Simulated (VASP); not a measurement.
# LaGa (Cmcm) in VASP: further runs

The runs below take LaGa through single point, with RPBE.

All numbers are computed with VASP 6.6.1; they aren't measurements. Logs are shortened: lines on timing, memory, paths and dates and some standing lists are left out, and cuts for length are marked.

### Step 1. Starting point

It takes space group Cmcm (No. 63, orthorhombic). The conventional cell has a = 4.590 Å, b = 11.444 Å, c = 4.257 Å, α = 90.00°, β = 90.00°, γ = 90.00°. La (site symmetry m2m) is surrounded by 7 Ga at 3.24 to 3.36 Å. Ga (site symmetry m2m) has 2 Ga at 2.63 Å as nearest neighbours.

The cell comes from a database or a generator and needn't be the stable form of this composition.

### Step 2. Single point, RPBE

Contents of INCAR:

```
SYSTEM = LaGa
PREC = Accurate ; ENCUT = 550
EDIFF = 1E-7 ; ISMEAR = 0
SIGMA = 0.02 ; LREAL = .False.
LASPH = .True. ; NELM = 100
ALGO = Normal ; ISIF = 2
LWAVE = .False. ; LCHARG = .False.
GGA = RP
```

Contents of KPOINTS:

```
regular mesh
0
Gamma
  6 6 6
  0 0 0
```

Contents of POSCAR:

```
LaGa
6.1649
    0.372275395384     -0.928126312673      0.000000000000
    0.372275395384      0.928126312673      0.000000000000
    0.000000000000      0.000000000000      0.690563112135
La Ga
2 2
Direct
    0.1395397300      0.8604602700      0.2500000000
    0.8604602700      0.1395397300      0.7500000000
    0.4327844100      0.5672155900      0.2500000000
    0.5672155900      0.4327844100      0.7500000000
```

Potentials or basis: VASP PAW PBE potentials, release 64 (La_GW, Ga_d_GW).

Started as:

```sh
$ cat potpaw_PBE.64/La_GW/POTCAR potpaw_PBE.64/Ga_d_GW/POTCAR > POTCAR
$ mpirun -np 1 vasp_std > vasp.out
```

OUTCAR:

```text
SYSTEM = LaGa
   PREC = Accurate
   ENCUT = 550
   EDIFF = 1E-7
   ISMEAR = 0
   LREAL = .False.
   LASPH = .True.
   NELM = 100
   ISIF = 2
   GGA = RP

 ion  position               nearest neighbor table
   1  0.140  0.860  0.250-
   2  0.860  0.140  0.750-
   3  0.433  0.567  0.250-   4 2.63   4 2.63
   4  0.567  0.433  0.750-   3 2.63   3 2.63

  LATTYP: Found a base centered orthorhombic cell.
 ALAT       =     4.5900811700
 B/A-ratio  =     2.4931175258
 C/A-ratio  =     0.9274895960

  Lattice vectors:

 A1 = (   2.2950405850,  -5.7218059050,   0.0000000000)
 A2 = (   2.2950405850,   5.7218059050,   0.0000000000)
 A3 = (   0.0000000000,   0.0000000000,   4.2572525300)

Analysis of symmetry for initial positions (statically):
=====================================================================
 Subroutine PRICEL returns:
 Original cell was already a primitive cell.

 Routine SETGRP: Setting up the symmetry group for a
 base centered orthorhombic supercell.

 Subroutine GETGRP returns: Found  8 space group operations
 (whereof  4 operations were pure point group operations)
 out of a pool of  8 trial point group operations.

The static configuration has the point symmetry C_2h.
 The point group associated with its full space group is D_2h.

Analysis of symmetry for dynamics (positions and initial velocities):
=====================================================================
 Subroutine PRICEL returns:
 Original cell was already a primitive cell.

 Routine SETGRP: Setting up the symmetry group for a
 base centered orthorhombic supercell.

 Subroutine GETGRP returns: Found  8 space group operations
 (whereof  4 operations were pure point group operations)
 out of a pool of  8 trial point group operations.

The dynamic configuration has the point symmetry C_2h.
 The point group associated with its full space group is D_2h.

 Subroutine INISYM returns: Found  8 space group operations
 (whereof  4 operations are pure point group operations),
 and found     1 'primitive' translations

----------------------------------------------------------------------------------------

                                     Primitive cell

  volume of cell :     111.8106

  direct lattice vectors                    reciprocal lattice vectors
     2.295040585 -5.721805905  0.000000000     0.217861071 -0.087384998  0.000000000
     2.295040585  5.721805905  0.000000000     0.217861071  0.087384998  0.000000000
     0.000000000  0.000000000  4.257252530     0.000000000  0.000000000  0.234893278

  length of vectors
     6.164922879  6.164922879  4.257252530     0.234733006  0.234733006  0.234893278

  position of ions in fractional coordinates (direct lattice)
     0.139539730  0.860460270  0.250000000
     0.860460270  0.139539730  0.750000000
     0.432784410  0.567215590  0.250000000
     0.567215590  0.432784410  0.750000000

  ion indices of the primitive-cell ions
   primitive index   ion index
                 1           1
                 2           2
                 3           3
                 4           4

----------------------------------------------------------------------------------------

 KPOINTS: regular mesh

Automatic generation of k-mesh.
 Grid dimensions read from file:
 generate k-points for:    6    6    6

 Generating k-lattice:

  Cartesian coordinates                     Fractional coordinates (reciprocal lattice)
     0.036310179 -0.014564166  0.000000000     0.166666667 -0.000000000  0.000000000
     0.036310179  0.014564166  0.000000000    -0.000000000  0.166666667  0.000000000
     0.000000000  0.000000000  0.039148880     0.000000000  0.000000000  0.166666667

  Length of vectors
     0.039122168  0.039122168  0.039148880

  Shift w.r.t. Gamma in fractional coordinates (k-lattice)
     0.000000000  0.000000000  0.000000000

 Subroutine IBZKPT returns following result:
 ===========================================

 Found     52 irreducible k-points:

 Following reciprocal coordinates:
            Coordinates               Weight
  0.000000  0.000000  0.000000      1.000000
  0.166667  0.000000  0.000000      4.000000
  0.333333  0.000000  0.000000      4.000000
  0.500000  0.000000  0.000000      2.000000
  0.166667  0.166667  0.000000      2.000000
  0.333333  0.166667  0.000000      4.000000
[... 16 lines left out ...]
  0.333333  0.333333  0.166667      4.000000
  0.500000  0.333333  0.166667      8.000000
 [... further k-points ...]
   k-points           NKPTS =     52   k-points in BZ     NKDIM =     52   number of bands    NBANDS=     28
   number of dos      NEDOS =    301   number of ions     NIONS =      4
   total plane-waves  NPLWV =  82944
   dimension x,y,z NGX =    48 NGY =   48 NGZ =   36
   dimension x,y,z NGXF=    96 NGYF=   96 NGZF=   72
   ions per type =               2   2
   NGX,Y,Z   is equivalent  to a cutoff of  12.94, 12.94, 14.06 a.u.
   NGXF,Y,Z  is equivalent  to a cutoff of  25.89, 25.89, 28.12 a.u.
 SYSTEM =  LaGa
   PREC   = accura    normal or accurate (medium, high low for compatibility)
   ISTART =      0    job   : 0-new  1-cont  2-samecut
   ICHARG =      2    charge: 1-file 2-atom 10-const
   ISPIN  =      1    spin polarized calculation?
   LNONCOLLINEAR =      F non collinear calculations
   LSORBIT =      F    spin-orbit coupling
   LASPH  =      T    aspherical Exc in radial PAW
   ENCUT  =  550.0 eV  40.42 Ry    6.36 a.u.  11.79 11.79  8.14*2*pi/ulx,y,z
   NELM   =    100;   NELMIN=  2; NELMDL= -5     # of ELM steps
   EDIFF  = 0.1E-06   stopping-criterion for ELM
   LREAL  =      F    real-space projection
   EDIFFG = 0.1E-05   stopping-criterion for IOM
   NSW    =      0    number of steps for IOM
   IBRION =     -1    ionic relax: 0-MD 1-quasi-New 2-CG
   NFREE  =      0    steps in history (QN), initial steepest desc. (CG)
   ISIF   =      2    stress and relaxation
   ISYM   =      2    0-nonsym 1-usesym 2-fastsym
   POTIM  = 0.5000    time-step for ionic-motion
   TEBEG  =    0.0;   TEEND  =   0.0 temperature during run
   PSTRESS=    0.0 pullay stress
   NELECT =      48.0000    total number of electrons
   NUPDOWN=      -1.0000    fix difference up-down
   EMIN   =  10.00;   EMAX   =-10.00  energy-range for DOS
   EFERMI =   0.00;   METHOD = LEGACY
   ISMEAR =     0;   SIGMA  =   0.02  broadening in eV -4-tet -1-fermi 0-gaus
   EFERMI_NEDOS =   21; number of points for ismear=-14 and -15
   IALGO  =     38    algorithm
   IMIX   =      4    mixing-type and parameters
     AMIX     =   0.40;   BMIX     =  1.00
     AMIX_MAG =   1.60;   BMIX_MAG =  1.00
  volume/ion in A,a.u.               =      27.95       188.63
  Fermi-wavevector in a.u.,A,eV,Ry     =   1.234983  2.333779 20.751371  1.525183
  Thomas-Fermi vector in A             =   2.369651
   LORBIT       =      0    0 simple, 1 ext, 2 COOP (PROOUT), +10 PAW based schemes
   GGA     = RP    functional components
   LHFCALC =     F    Hartree Fock is set to
   AEXX    =    0.0000 exact exchange contribution
   IVDW    =     0    specifies the selected vdW correction
   LEPSILON=     F    determine dielectric tensor
   LRPA    =     F    only Hartree local field effects (RPA)
 non-spin polarized calculation
 Gauss-broadening in eV      SIGMA  =   0.02
  energy-cutoff  :      550.00
  volume of cell :      111.81
 maximum number of plane-waves:      3296
   NGX = 23   NGY = 23   NGZ = 17

 number of electron      48.0000004 magnetization

 Free energy of the ion-electron system (eV)
  ---------------------------------------------------
  ext. energy  EPLUGINS =         0.00000000
  ---------------------------------------------------
  free energy    TOTEN  =       -16.07823881 eV

  energy without entropy =      -16.07648019  energy(sigma->0) =      -16.07735950

 E-fermi :   7.3057     XC(G=0): -10.0606

 val. band max:        7.3040509157   @ k =  -0.3333   0.3333   0.3333
 cond. band min:       7.3121341544   @ k =   0.1667   0.0000   0.5000
 fundamental gap:      0.0080832387
 Fermi energy:         7.3057216117

 k-point     1 :       0.0000    0.0000    0.0000
  band No.  band energies     occupation
      1     -25.4479      2.00000
      2     -25.3419      2.00000
      3      -9.5096      2.00000
      4      -9.1672      2.00000
      5      -9.1340      2.00000
      6      -9.0332      2.00000
[... 20 lines left out ...]
     27       8.5996      0.00000
     28       8.9399      0.00000

 k-point     2 :       0.1667    0.0000    0.0000
  band No.  band energies     occupation
      1     -25.4408      2.00000
      2     -25.3460      2.00000
      3      -9.4911      2.00000
      4      -9.2186      2.00000
      5      -9.1212      2.00000
      6      -9.0775      2.00000
[... 20 lines left out ...]
     27       8.4180      0.00000
     28       8.7896      0.00000

 k-point     3 :       0.3333    0.0000    0.0000
  band No.  band energies     occupation
      1     -25.4242      2.00000
      2     -25.3567      2.00000
      3      -9.4678      2.00000
      4      -9.3333      2.00000
      5      -9.1174      2.00000
      6      -9.0883      2.00000
[... 20 lines left out ...]
     27       8.4707      0.00000
     28       8.8307      0.00000

 k-point     4 :       0.5000    0.0000    0.0000
  band No.  band energies     occupation
      1     -25.4133      2.00000
      2     -25.3648      2.00000
      3      -9.4639      2.00000
      4      -9.3973      2.00000
      5      -9.1079      2.00000
      6      -9.0646      2.00000
[... 578 lines left out ...]
     27       8.4296      0.00000
     28       8.8889      0.00000

 k-point    23 :       0.3333    0.3333    0.1667
  band No.  band energies     occupation
      1     -25.3959      2.00000
      2     -25.3782      2.00000
      3      -9.4454      2.00000
      4      -9.2880      2.00000
      5      -9.2263      2.00000
      6      -9.0365      2.00000
[... 20 lines left out ...]
     27       8.6636      0.00000
     28       8.9204      0.00000

 k-point    24 :       0.5000    0.3333    0.1667
  band No.  band energies     occupation
      1     -25.4010      2.00000
      2     -25.3789      2.00000
      3      -9.3943      2.00000
      4      -9.2667      2.00000
      5      -9.1960      2.00000
      6      -9.0124      2.00000
[... 20 lines left out ...]
     27       8.7490      0.00000
     28       8.8950      0.00000

 [... further k-points ...]

------------------------ aborting loop because EDIFF is reached ----------------------------------------

  FORCE on cell =-STRESS in cart. coord.  units (eV):
  Direction    XX          YY          ZZ          XY          YZ          ZX
  --------------------------------------------------------------------------------------
  -------------------------------------------------------------------------------------
  Total        0.8534373      1.3802421      1.0832217      0.0000000      0.0000000      0.0000000
  in kB       12.2292350     19.7780267     15.5219061      0.0000000      0.0000000      0.0000000
  external PRESSURE =      15.8430559 kB  Pullay stress =       0.0000000 kB

 VOLUME and BASIS-vectors are now :
 -----------------------------------------------------------------------------
  energy-cutoff  :      550.00
  volume of cell :      111.81
      direct lattice vectors                 reciprocal lattice vectors
     2.295040585 -5.721805905  0.000000000     0.217861071 -0.087384998  0.000000000
     2.295040585  5.721805905  0.000000000     0.217861071  0.087384998  0.000000000
     0.000000000  0.000000000  4.257252530     0.000000000  0.000000000  0.234893278

 POSITION                                       TOTAL-FORCE (eV/Angst)
 -----------------------------------------------------------------------------------
      2.29504      4.12497      1.06431         0.000000     -0.135571     -0.000000
      2.29504     -4.12497      3.19294         0.000000      0.135571      0.000000
      2.29504      0.76919      1.06431         0.000000      0.149215     -0.000000
      2.29504     -0.76919      3.19294         0.000000     -0.149215     -0.000000
 -----------------------------------------------------------------------------------
    total drift:                                0.000000     -0.000000     -0.000000

  FREE ENERGIE OF THE ION-ELECTRON SYSTEM (eV)
  ---------------------------------------------------
  free  energy   TOTEN  =       -16.0782388073 eV

  energy  without entropy=      -16.0764801867  energy(sigma->0) =      -16.07735950
```

Wall time 3.2 min (1 thread of Intel Xeon 6975P-C (Granite Rapids), shared host); peak memory 0.39 GiB.

Results:

```
Free energy            : -16.0782 eV
Pressure               : 1.6 GPa
Largest force          : 0.149 eV/Å
Band gap on the k mesh : none (metal or under the smearing width)
```

Forces on the atoms (eV/Å):
```
La   0.000 -0.136  0.000
La   0.000  0.136  0.000
Ga   0.000  0.149  0.000
Ga   0.000 -0.149  0.000
```

Levels at points of the mesh, in eV from the Fermi level:
| k point | band 22 | band 23 | band 24 | band 25 | band 26 | band 27 |
| --- | --- | --- | --- | --- | --- | --- |
| (0.00, 0.00, 0.00) | -0.74 | -0.73 | -0.08 | 1.01 | 1.02 | 1.29 |
| (0.50, 0.00, 0.00) | -1.50 | -1.03 | -0.61 | 0.78 | 1.15 | 1.52 |
| (0.50, 0.50, 0.00) | -0.59 | -0.58 | -0.39 | -0.15 | 1.32 | 1.47 |
| (0.00, 0.00, 0.50) | -1.46 | -1.01 | -1.01 | 0.12 | 0.12 | 1.65 |
| (0.50, 0.00, 0.50) | -1.35 | -0.51 | -0.51 | 0.38 | 0.38 | 1.74 |
| (0.50, 0.50, 0.50) | -1.98 | -0.44 | -0.44 | 0.46 | 0.46 | 1.31 |

Caveat: the PAW data sets were made with another functional, which shifts forces and pressure a little.

### Step 3. Single point, RPBE

Contents of run.py:

```python
from ase import Atoms
from ase.calculators.vasp import Vasp
from ase.dft.bandgap import bandgap

atoms = Atoms(
    ['La', 'La', 'Ga', 'Ga'],
    cell=[[2.295040585, -5.721805905, 0.0], [2.295040585, 5.721805905, 0.0], [0.0, 0.0, 4.25725253]],
    scaled_positions=[[0.13953973, 0.86046027, 0.25], [0.86046027, 0.13953973, 0.75], [0.43278441, 0.56721559, 0.25], [0.56721559, 0.43278441, 0.75]],
    pbc=True,
)
calc = Vasp(
    directory='calc',
    xc='rpbe',
    pp='PBE',
    setups='gw',
    prec='Accurate',
    encut=550,
    ediff=1e-07,
    ismear=0,
    sigma=0.02,
    lreal=False,
    lasph=True,
    nelm=80,
    algo='Normal',
    isif=2,
    lwave=False,
    lcharg=False,
    kpts=[6, 6, 6],
    gamma=True,
)
atoms.calc = calc

print('energy (eV):', atoms.get_potential_energy())
print('free energy (eV):', atoms.get_potential_energy(force_consistent=True))
print('forces (eV/A):')
print(atoms.get_forces())
print('stress (eV/A^3, Voigt):', atoms.get_stress())
print('Fermi level (eV):', calc.get_fermi_level())
gap, top, bottom = bandgap(calc)
print('band gap (eV):', gap, 'from (spin, k, band)', top, 'to', bottom)
```

Potentials or basis: VASP PAW PBE potentials, release 64 (La_GW, Ga_d_GW).

Started as:

```sh
$ python run.py
```

Run time: 3.3 min. Hardware: 1 thread of Intel Xeon 6975P-C (Granite Rapids), shared host; peak memory 0.39 GiB.

Results (log left out):

```yaml
Free_energy: -16.0782 eV
Pressure: 1.6 GPa
Largest_force: 0.149 eV/Å
Band_gap_on_the_k_mesh: none (metal or under the smearing width)
```

Forces in eV/Å, atoms in the order of the input:
```
La   0.000 -0.136  0.000
La   0.000  0.136  0.000
Ga   0.000  0.149  0.000
Ga   0.000 -0.149  0.000
```

Stress tensor (GPa, compression positive):
```
1.22 0.00 0.00
0.00 1.98 0.00
0.00 0.00 1.55
```

Levels at points of the mesh, in eV from the Fermi level:
| k point | band 20 | band 21 | band 22 | band 23 | band 24 | band 25 | band 26 | band 27 | band 28 |
| --- | --- | --- | --- | --- | --- | --- | --- | --- | --- |
| (0.00, 0.00, 0.00) | -4.23 | -0.92 | -0.74 | -0.73 | -0.08 | 1.01 | 1.02 | 1.29 | 1.63 |
| (0.50, 0.00, 0.00) | -3.32 | -2.12 | -1.50 | -1.03 | -0.61 | 0.78 | 1.15 | 1.52 | 1.60 |
| (0.50, 0.50, 0.00) | -4.41 | -0.82 | -0.59 | -0.58 | -0.39 | -0.15 | 1.32 | 1.47 | 1.70 |
| (0.00, 0.00, 0.50) | -5.62 | -1.46 | -1.46 | -1.01 | -1.01 | 0.12 | 0.12 | 1.65 | 1.69 |
| (0.50, 0.00, 0.50) | -5.75 | -1.35 | -1.35 | -0.51 | -0.51 | 0.38 | 0.38 | 1.74 | 1.75 |
| (0.50, 0.50, 0.50) | -5.40 | -1.98 | -1.98 | -0.44 | -0.44 | 0.46 | 0.46 | 1.31 | 1.32 |

Caveat: the PAW data sets were made with another functional, which shifts forces and pressure a little. The run has no spin-orbit coupling, so splittings on La are missing.

### Step 4. The reference run

An earlier run on the cell as given: functional PBE; potentials or basis VASP PAW PBE potentials, release 64 (La, Ga_d); cutoff 520 eV; k mesh 6 × 6 × 6; occupations fermi-dirac, width 0.05 eV; no spin polarisation.

- Pressure: 0.4 GPa
- Largest force: 0.112 eV/Å
- Band gap on the k mesh: none (metal or under the smearing width)
